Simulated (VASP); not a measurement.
# MnAl6 (Cmcm) in VASP: a series of runs

MnAl6 is run at these levels: PBEsol; tasks: relaxation of shape and atoms at fixed volume.

All numbers are computed with VASP 6.6.1; they aren't measurements. Logs are shortened: lines on timing, memory, paths and dates and some standing lists are left out, and cuts for length are marked.

## (1) The cell of the first run

It takes space group Cmcm (No. 63, orthorhombic). The conventional cell has a = 7.631 Å, b = 6.538 Å, c = 8.931 Å, α = 90.00°, β = 90.00°, γ = 90.00°. Mn (site symmetry m2m) has 10 Al at 2.45 to 2.67 Å within 3.2 Å. Within 3.5 Å of Al (site symmetry m) lie 2 Mn at 2.56 to 2.67 Å and 13 Al at 2.79 to 3.46 Å. Within 3.5 Å of Al (site symmetry 2) lie 2 Mn at 2.61 Å and 11 Al at 2.63 to 3.48 Å. Al (site symmetry m) has 1 Mn at 2.45 Å and 10 Al at 2.57 to 3.03 Å within 3.2 Å.

## (2) Relaxation of shape and atoms at fixed volume, PBEsol (15.91 Å³/atom)

INCAR reads:

```
ALGO = Fast ; EDIFF = 1E-6
EDIFFG = -0.01 ; ENCUT = 600
GGA = PS ; IBRION = 2
ISIF = 4 ; ISMEAR = 0
LASPH = T ; LCHARG = F
LREAL = F ; LWAVE = F
NELM = 60 ; NSW = 50
PREC = Accurate ; SIGMA = 0.1
```

KPOINTS reads:

```
k-points
0
Gamma
  8 8 4
```

POSCAR reads:

```
MnAl6
1.0
    3.8153751808     -3.2688742890      0.0000000000
    3.8153751808      3.2688742890      0.0000000000
    0.0000000000      0.0000000000      8.9313848577
Mn Al
2 12
Direct
    0.4557771166      0.5442228834      0.7500000000
    0.5442228834      0.4557771166      0.2500000000
    0.6014239403      0.0326621510      0.7500000000
    0.3985760597      0.9673378490      0.2500000000
    0.3274295162      0.3274295162      0.0000000000
    0.6725704838      0.6725704838      0.5000000000
    0.6725704838      0.6725704838      0.0000000000
    0.3274295162      0.3274295162      0.5000000000
    0.8592611114      0.1407388886      0.1005771009
    0.1407388886      0.8592611114      0.6005771009
    0.8592611114      0.1407388886      0.3994228991
    0.1407388886      0.8592611114      0.8994228991
    0.0326621510      0.6014239403      0.2500000000
    0.9673378490      0.3985760597      0.7500000000
```

Potentials or basis: VASP PAW PBE potentials, release 64 (Mn_pv, Al).

On the command line:

```bash
$ cat potpaw_PBE.64/Mn_pv/POTCAR potpaw_PBE.64/Al/POTCAR > POTCAR
$ mpirun -np 1 vasp_std > vasp.out
```

OUTCAR:

```text
EDIFF = 1E-6
   EDIFFG = -0.01
   ENCUT = 600
   GGA = PS
   IBRION = 2
   ISIF = 4
   ISMEAR = 0
   LASPH = T
   LREAL = F
   NELM = 60
   NSW = 50
   PREC = Accurate

 ion  position               nearest neighbor table
   1  0.456  0.544  0.750-  10 2.45  12 2.45  14 2.56   3 2.56   8 2.61   5 2.61   6 2.61   7 2.61
                            14 2.67   3 2.67
   2  0.544  0.456  0.250-   9 2.45  11 2.45   4 2.56  13 2.56   8 2.61   5 2.61   6 2.61   7 2.61
                            13 2.67   4 2.67
   3  0.601  0.033  0.750-   1 2.56   1 2.67  14 2.79   7 2.86   6 2.86   8 2.91   5 2.91  12 2.92
                            10 2.92  12 3.03  10 3.03
   4  0.399  0.967  0.250-   2 2.56   2 2.67  13 2.79   5 2.86   8 2.86   7 2.91   6 2.91   9 2.92
                            11 2.92   9 3.03  11 3.03
   5  0.327  0.327  0.000-   1 2.61   2 2.61   7 2.63   9 2.81  12 2.81  12 2.84   9 2.84   4 2.86
                            14 2.86  13 2.91   3 2.91
   6  0.673  0.673  0.500-   1 2.61   2 2.61   8 2.63  10 2.81  11 2.81  11 2.84  10 2.84   3 2.86
                            13 2.86   4 2.91  14 2.91
   7  0.673  0.673  0.000-   1 2.61   2 2.61   5 2.63   9 2.81  12 2.81   9 2.84  12 2.84   3 2.86
                            13 2.86   4 2.91  14 2.91
   8  0.327  0.327  0.500-   1 2.61   2 2.61   6 2.63  10 2.81  11 2.81  10 2.84  11 2.84   4 2.86
                            14 2.86  13 2.91   3 2.91
   9  0.859  0.141  0.101-   2 2.45  12 2.57  11 2.67   5 2.81   7 2.81   7 2.84   5 2.84  13 2.92
                             4 2.92  13 3.03   4 3.03
  10  0.141  0.859  0.601-   1 2.45  11 2.57  12 2.67   6 2.81   8 2.81   6 2.84   8 2.84  14 2.92
                             3 2.92  14 3.03   3 3.03
  11  0.859  0.141  0.399-   2 2.45  10 2.57   9 2.67   6 2.81   8 2.81   6 2.84   8 2.84  13 2.92
                             4 2.92  13 3.03   4 3.03
  12  0.141  0.859  0.899-   1 2.45   9 2.57  10 2.67   5 2.81   7 2.81   7 2.84   5 2.84  14 2.92
                             3 2.92  14 3.03   3 3.03
  13  0.033  0.601  0.250-   2 2.56   2 2.67   4 2.79   6 2.86   7 2.86   5 2.91   8 2.91   9 2.92
                            11 2.92   9 3.03  11 3.03
  14  0.967  0.399  0.750-   1 2.56   1 2.67   3 2.79   8 2.86   5 2.86   6 2.91   7 2.91  12 2.92
                            10 2.92  12 3.03  10 3.03

  LATTYP: Found a base centered orthorhombic cell.
 ALAT       =     6.5377485780
 B/A-ratio  =     1.1671832085
 C/A-ratio  =     1.3661254714

  Lattice vectors:

 A1 = (  -3.8153751808,  -3.2688742890,   0.0000000000)
 A2 = (   3.8153751808,  -3.2688742890,   0.0000000000)
 A3 = (   0.0000000000,   0.0000000000,   8.9313848577)

Analysis of symmetry for initial positions (statically):
=====================================================================
 Subroutine PRICEL returns:
 Original cell was already a primitive cell.

 Routine SETGRP: Setting up the symmetry group for a
 base centered orthorhombic supercell.

 Subroutine GETGRP returns: Found  8 space group operations
 (whereof  4 operations were pure point group operations)
 out of a pool of  8 trial point group operations.

The static configuration has the point symmetry C_2h.
 The point group associated with its full space group is D_2h.

Analysis of symmetry for dynamics (positions and initial velocities):
=====================================================================
 Subroutine PRICEL returns:
 Original cell was already a primitive cell.

 Routine SETGRP: Setting up the symmetry group for a
 base centered orthorhombic supercell.

 Subroutine GETGRP returns: Found  8 space group operations
 (whereof  4 operations were pure point group operations)
 out of a pool of  8 trial point group operations.

The dynamic configuration has the point symmetry C_2h.
 The point group associated with its full space group is D_2h.

 Subroutine INISYM returns: Found  8 space group operations
 (whereof  4 operations are pure point group operations),
 and found     1 'primitive' translations

----------------------------------------------------------------------------------------

                                     Primitive cell

  volume of cell :     222.7841

  direct lattice vectors                    reciprocal lattice vectors
     3.815375181 -3.268874289  0.000000000     0.131048711 -0.152957855  0.000000000
     3.815375181  3.268874289  0.000000000     0.131048711  0.152957855  0.000000000
     0.000000000  0.000000000  8.931384858     0.000000000  0.000000000  0.111964719

  length of vectors
     5.024204105  5.024204105  8.931384858     0.201419637  0.201419637  0.111964719

  position of ions in fractional coordinates (direct lattice)
     0.455777117  0.544222883  0.750000000
     0.544222883  0.455777117  0.250000000
     0.601423940  0.032662151  0.750000000
     0.398576060  0.967337849  0.250000000
     0.327429516  0.327429516  0.000000000
     0.672570484  0.672570484  0.500000000
     0.672570484  0.672570484  0.000000000
     0.327429516  0.327429516  0.500000000
     0.859261111  0.140738889  0.100577101
     0.140738889  0.859261111  0.600577101
     0.859261111  0.140738889  0.399422899
     0.140738889  0.859261111  0.899422899
     0.032662151  0.601423940  0.250000000
     0.967337849  0.398576060  0.750000000

  ion indices of the primitive-cell ions
   primitive index   ion index
                 1           1
                 2           2
                 3           3
                 4           4
                 5           5
                 6           6
                 7           7
                 8           8
                 9           9
                10          10
                11          11
                12          12
                13          13
                14          14

----------------------------------------------------------------------------------------

 KPOINTS: k-points

Automatic generation of k-mesh.
 Grid dimensions read from file:
 generate k-points for:    8    8    4

 Generating k-lattice:

  Cartesian coordinates                     Fractional coordinates (reciprocal lattice)
     0.016381089 -0.019119732  0.000000000     0.125000000  0.000000000  0.000000000
     0.016381089  0.019119732  0.000000000     0.000000000  0.125000000  0.000000000
     0.000000000  0.000000000  0.027991180     0.000000000  0.000000000  0.250000000

  Length of vectors
     0.025177455  0.025177455  0.027991180

  Shift w.r.t. Gamma in fractional coordinates (k-lattice)
     0.000000000  0.000000000  0.000000000

 Subroutine IBZKPT returns following result:
 ===========================================

 Found     63 irreducible k-points:

 Following reciprocal coordinates:
            Coordinates               Weight
  0.000000  0.000000  0.000000      1.000000
  0.125000  0.000000  0.000000      4.000000
  0.250000  0.000000  0.000000      4.000000
  0.375000  0.000000  0.000000      4.000000
  0.500000  0.000000  0.000000      2.000000
  0.125000  0.125000  0.000000      2.000000
[... 16 lines left out ...]
  0.125000  0.000000  0.250000      8.000000
  0.250000  0.000000  0.250000      8.000000
 [... further k-points ...]
   k-points           NKPTS =     63   k-points in BZ     NKDIM =     63   number of bands    NBANDS=     39
   number of dos      NEDOS =    301   number of ions     NIONS =     14
   total plane-waves  NPLWV = 115200
   dimension x,y,z NGX =    40 NGY =   40 NGZ =   72
   dimension x,y,z NGXF=    80 NGYF=   80 NGZF=  144
   ions per type =               2  12
   NGX,Y,Z   is equivalent  to a cutoff of  13.24, 13.24, 13.40 a.u.
   NGXF,Y,Z  is equivalent  to a cutoff of  26.47, 26.47, 26.80 a.u.
 SYSTEM =  unknown system
   PREC   = accura    normal or accurate (medium, high low for compatibility)
   ISTART =      0    job   : 0-new  1-cont  2-samecut
   ICHARG =      2    charge: 1-file 2-atom 10-const
   ISPIN  =      1    spin polarized calculation?
   LNONCOLLINEAR =      F non collinear calculations
   LSORBIT =      F    spin-orbit coupling
   LASPH  =      T    aspherical Exc in radial PAW
   ENCUT  =  600.0 eV  44.10 Ry    6.64 a.u.  10.03 10.03 17.84*2*pi/ulx,y,z
   NELM   =     60;   NELMIN=  2; NELMDL= -5     # of ELM steps
   EDIFF  = 0.1E-05   stopping-criterion for ELM
   LREAL  =      F    real-space projection
   EDIFFG = -.1E-01   stopping-criterion for IOM
   NSW    =     50    number of steps for IOM
   IBRION =      2    ionic relax: 0-MD 1-quasi-New 2-CG
   NFREE  =      1    steps in history (QN), initial steepest desc. (CG)
   ISIF   =      4    stress and relaxation
   ISYM   =      2    0-nonsym 1-usesym 2-fastsym
   POTIM  = 0.5000    time-step for ionic-motion
   TEBEG  =    0.0;   TEEND  =   0.0 temperature during run
   PSTRESS=    0.0 pullay stress
   NELECT =      62.0000    total number of electrons
   NUPDOWN=      -1.0000    fix difference up-down
   EMIN   =  10.00;   EMAX   =-10.00  energy-range for DOS
   EFERMI =   0.00;   METHOD = LEGACY
   ISMEAR =     0;   SIGMA  =   0.10  broadening in eV -4-tet -1-fermi 0-gaus
   EFERMI_NEDOS =   21; number of points for ismear=-14 and -15
   IALGO  =     68    algorithm
   IMIX   =      4    mixing-type and parameters
     AMIX     =   0.40;   BMIX     =  1.00
     AMIX_MAG =   1.60;   BMIX_MAG =  1.00
  volume/ion in A,a.u.               =      15.91       107.39
  Fermi-wavevector in a.u.,A,eV,Ry     =   1.068835  2.019805 15.543406  1.142408
  Thomas-Fermi vector in A             =   2.204495
   LORBIT       =      0    0 simple, 1 ext, 2 COOP (PROOUT), +10 PAW based schemes
   GGA     = PS    functional components
   LHFCALC =     F    Hartree Fock is set to
   AEXX    =    0.0000 exact exchange contribution
   IVDW    =     0    specifies the selected vdW correction
   LEPSILON=     F    determine dielectric tensor
   LRPA    =     F    only Hartree local field effects (RPA)
 conjugate gradient relaxation of ions
 non-spin polarized calculation
 RMM-DIIS sequential band-by-band and
 Gauss-broadening in eV      SIGMA  =   0.10
  energy-cutoff  :      600.00
  volume of cell :      222.78
 maximum number of plane-waves:      7482
   NGX = 21   NGY = 21   NGZ = 35

--------------------------------------- Ionic step        1  -------------------------------------------

 number of electron      62.0000008 magnetization

 Free energy of the ion-electron system (eV)
  ---------------------------------------------------
  ext. energy  EPLUGINS =         0.00000000
  ---------------------------------------------------
  free energy    TOTEN  =       -70.71933089 eV

  energy without entropy =      -70.70163149  energy(sigma->0) =      -70.71048119

------------------------ aborting loop because EDIFF is reached ----------------------------------------

  FORCE on cell =-STRESS in cart. coord.  units (eV):
  Direction    XX          YY          ZZ          XY          YZ          ZX
  --------------------------------------------------------------------------------------
  -------------------------------------------------------------------------------------
  Total       -7.9564058     -7.8834448     -7.8935865      0.0000000     -0.0000000      0.0000000
  in kB      -57.2193921    -56.6946846    -56.7676197      0.0000000     -0.0000000      0.0000000
  external PRESSURE =     -56.8938988 kB  Pullay stress =       0.0000000 kB
[... 273 lines left out ...]
  energy  without entropy=      -70.7034425723  energy(sigma->0) =      -70.71228550

--------------------------------------- Ionic step        7  -------------------------------------------

 number of electron      62.0000008 magnetization

 Free energy of the ion-electron system (eV)
  ---------------------------------------------------
  ext. energy  EPLUGINS =         0.00000000
  ---------------------------------------------------
  free energy    TOTEN  =       -70.72129874 eV

  energy without entropy =      -70.70367368  energy(sigma->0) =      -70.71248621

 E-fermi :   7.8001     XC(G=0): -10.5568

 val. band max:        7.7935302642   @ k =   0.5000   0.5000   0.5000
 cond. band min:       7.8165711152   @ k =   0.5000   0.1250   0.2500
 fundamental gap:      0.0230408509
 Fermi energy:         7.8000841547

 k-point     1 :       0.0000    0.0000    0.0000
  band No.  band energies     occupation
      1     -39.4451      2.00000
      2     -39.4451      2.00000
      3     -39.4218      2.00000
      4     -39.4217      2.00000
      5     -39.4104      2.00000
      6     -39.4099      2.00000
[... 997 lines left out ...]
     38       9.4926      0.00000
     39       9.7235      0.00000

 [... further k-points ...]
[... 5 lines left out ...]
  --------------------------------------------------------------------------------------
  -------------------------------------------------------------------------------------
  Total       -7.8085422     -7.7261642     -7.6951091      0.0000000      0.0000000      0.0000000
  in kB      -56.1560140    -55.5635838    -55.3402474      0.0000000      0.0000000      0.0000000
  external PRESSURE =     -55.6866151 kB  Pullay stress =       0.0000000 kB
[... 29 lines left out ...]
  FREE ENERGIE OF THE ION-ELECTRON SYSTEM (eV)
  ---------------------------------------------------
  free  energy   TOTEN  =       -70.7212987446 eV

  energy  without entropy=      -70.7036736791  energy(sigma->0) =      -70.71248621

 reached required accuracy - stopping structural energy minimisation
```

Run time: 49 min. Hardware: 1 thread of Oxide Virtual Turin-like, shared host; peak memory 0.67 GiB.

Results:

```yaml
Free_energy: -70.7213 eV
Energy_gained_by_relaxing: 0.1 meV/atom
Ionic_steps: 7
Pressure_after_relaxing: -5.6 GPa
Band_gap_on_the_k_mesh: zero (bands 31 and 32 overlap by 1.16 eV)
```

Forces in eV/Å, atoms in the order of the input:
```
Mn   0.000  0.001  0.000
Mn   0.000 -0.001  0.000
Al   0.000 -0.002  0.000
Al   0.000  0.002  0.000
Al   0.002  0.000  0.000
Al  -0.002  0.000  0.000
Al  -0.002  0.000  0.000
Al   0.002  0.000  0.000
Al   0.000 -0.001  0.000
Al   0.000  0.001  0.000
Al   0.000 -0.001  0.000
Al   0.000  0.001  0.000
Al   0.000  0.002  0.000
Al   0.000 -0.002  0.000
```

The path:
```csv
step,energy change (eV),largest force (eV/Å),pressure (GPa),volume (Å³)
1,0.0000,0.0571,-5.69,222.78
2,-0.0009,0.0316,-5.64,222.78
3,-0.0010,0.0294,-5.66,222.78
4,-0.0013,0.0234,-5.63,222.78
5,-0.0018,0.0188,-5.60,222.78
6,-0.0018,0.0213,-5.59,222.78
7,-0.0020,0.0021,-5.57,222.78
```

Final structure:
```
Mn Al
1.0
     3.81444   -3.26799    0.00000
     3.81444    3.26799    0.00000
     0.00000    0.00000    8.93600
Mn Al
2 12
Direct
  0.45434 0.54566 0.75000
  0.54566 0.45434 0.25000
  0.59907 0.03450 0.75000
  0.40093 0.96550 0.25000
  0.32780 0.32780 0.00000
  0.67220 0.67220 0.50000
  0.67220 0.67220 0.00000
  0.32780 0.32780 0.50000
  0.85995 0.14005 0.10110
  0.14005 0.85995 0.60110
  0.85995 0.14005 0.39890
  0.14005 0.85995 0.89890
  0.03450 0.59907 0.25000
  0.96550 0.40093 0.75000
```

Caveat: the PAW data sets were made with another functional, which shifts forces and pressure a little; the run has no spin polarisation.

## (3) Relaxation of shape and atoms at fixed volume, PBEsol (14.56 Å³/atom)

This run uses another cell than the first one, of 14.56 Å³/atom.

INCAR reads:

```
ALGO = Fast
EDIFF = 1E-7
EDIFFG = -0.01
ENCUT = 600
GGA = PS
IBRION = 2
ISIF = 4
ISMEAR = 0
LASPH = T
LCHARG = F
LREAL = F
LWAVE = F
NELM = 60
NSW = 50
PREC = Accurate
SIGMA = 0.1
```

KPOINTS is that of step 2.

POSCAR reads:

```
MnAl6
1.0
    3.7059644739     -3.1735104273      0.0000000000
    3.7059644739      3.1735104273      0.0000000000
    0.0000000000      0.0000000000      8.6672028462
Mn Al
2 12
Direct
    0.4572668119      0.5427331881      0.7500000000
    0.5427331881      0.4572668119      0.2500000000
    0.6035784162      0.0309656566      0.7500000000
    0.3964215838      0.9690343434      0.2500000000
    0.3268893236      0.3268893236      0.0000000000
    0.6731106764      0.6731106764      0.5000000000
    0.6731106764      0.6731106764      0.0000000000
    0.3268893236      0.3268893236      0.5000000000
    0.8585223491      0.1414776509      0.1001839686
    0.1414776509      0.8585223491      0.6001839686
    0.8585223491      0.1414776509      0.3998160314
    0.1414776509      0.8585223491      0.8998160314
    0.0309656566      0.6035784162      0.2500000000
    0.9690343434      0.3964215838      0.7500000000
```

Potentials or basis: VASP PAW PBE potentials, release 64 (Mn_pv, Al).

On the command line:

```bash
$ cat potpaw_PBE.64/Mn_pv/POTCAR potpaw_PBE.64/Al/POTCAR > POTCAR
$ mpirun -np 1 vasp_std > vasp.out
```

It took 55 min on 1 thread of Oxide Virtual Turin-like, shared host; peak memory 0.64 GiB.

Results (log left out):

```yaml
Free_energy: -70.8778 eV
Energy_gained_by_relaxing: 0.2 meV/atom
Ionic_steps: 7
Pressure_after_relaxing: 3.6 GPa
Largest_force_after_relaxing: 0.005 eV/Å
Band_gap_on_the_k_mesh: zero (bands 31 and 32 overlap by 1.20 eV)
```

Forces on the atoms (eV/Å):
```
Mn   0.000  0.001  0.000
Mn   0.000 -0.001  0.000
Al   0.000 -0.001  0.000
Al   0.000  0.001  0.000
Al   0.005  0.000  0.000
Al  -0.005  0.000  0.000
Al  -0.005  0.000  0.000
Al   0.005  0.000  0.000
Al   0.000 -0.001 -0.004
Al   0.000  0.001 -0.004
Al   0.000 -0.001  0.004
Al   0.000  0.001  0.004
Al   0.000  0.001  0.000
Al   0.000 -0.001  0.000
```

Stress tensor (GPa, compression positive):
```
3.66 0.00 0.00
0.00 3.61 0.00
0.00 0.00 3.56
```

Step by step:
| step | energy change (eV) | largest force (eV/Å) | pressure (GPa) | volume (Å³) |
| --- | --- | --- | --- | --- |
| 1 | 0.0000 | 0.0812 | 3.74 | 203.87 |
| 2 | -0.0014 | 0.0370 | 3.68 | 203.87 |
| 3 | -0.0014 | 0.0413 | 3.69 | 203.87 |
| 4 | -0.0019 | 0.0304 | 3.66 | 203.87 |
| 5 | -0.0025 | 0.0343 | 3.63 | 203.87 |
| 6 | -0.0028 | 0.0110 | 3.61 | 203.87 |
| 7 | -0.0028 | 0.0051 | 3.61 | 203.87 |

Final structure:
```
CELL_PARAMETERS angstrom
3.70745 -3.17457 0.00000
3.70745 3.17457 0.00000
0.00000 0.00000 8.66083
ATOMIC_POSITIONS crystal
Mn 0.45897 0.54103 0.75000
Mn 0.54103 0.45897 0.25000
Al 0.60591 0.02919 0.75000
Al 0.39409 0.97081 0.25000
Al 0.32626 0.32626 0.00000
Al 0.67374 0.67374 0.50000
Al 0.67374 0.67374 0.00000
Al 0.32626 0.32626 0.50000
Al 0.85757 0.14243 0.09961
Al 0.14243 0.85757 0.59961
Al 0.85757 0.14243 0.40039
Al 0.14243 0.85757 0.90039
Al 0.02919 0.60591 0.25000
Al 0.97081 0.39409 0.75000
```

Levels at points of the mesh, in eV from the Fermi level:
| k point | band 28 | band 29 | band 30 | band 31 | band 32 | band 33 | band 34 | band 35 |
| --- | --- | --- | --- | --- | --- | --- | --- | --- |
| (0.00, 0.00, 0.00) | -1.21 | -0.86 | -0.82 | -0.48 | -0.03 | 0.52 | 0.91 | 1.19 |
| (0.50, 0.00, 0.00) | -1.01 | -0.89 | -0.76 | -0.24 | 0.19 | 0.51 | 0.52 | 0.84 |
| (0.50, 0.50, 0.00) | -0.47 | -0.47 | -0.27 | 0.07 | 0.25 | 0.29 | 1.14 | 1.99 |
| (0.00, 0.00, 0.50) | -1.29 | -0.76 | -0.76 | -0.58 | -0.58 | 0.97 | 0.97 | 1.13 |
| (0.50, 0.00, 0.50) | -1.04 | -0.60 | -0.60 | 0.43 | 0.43 | 1.10 | 1.10 | 1.37 |
| (0.50, 0.50, 0.50) | -0.51 | -0.40 | -0.40 | 0.03 | 0.03 | 3.12 | 3.12 | 3.20 |

Caveat: the PAW data sets were made with another functional, which shifts forces and pressure a little; the run has no spin polarisation. Spin polarisation is off, so any magnetic state and its effect on volume and gap are missing.
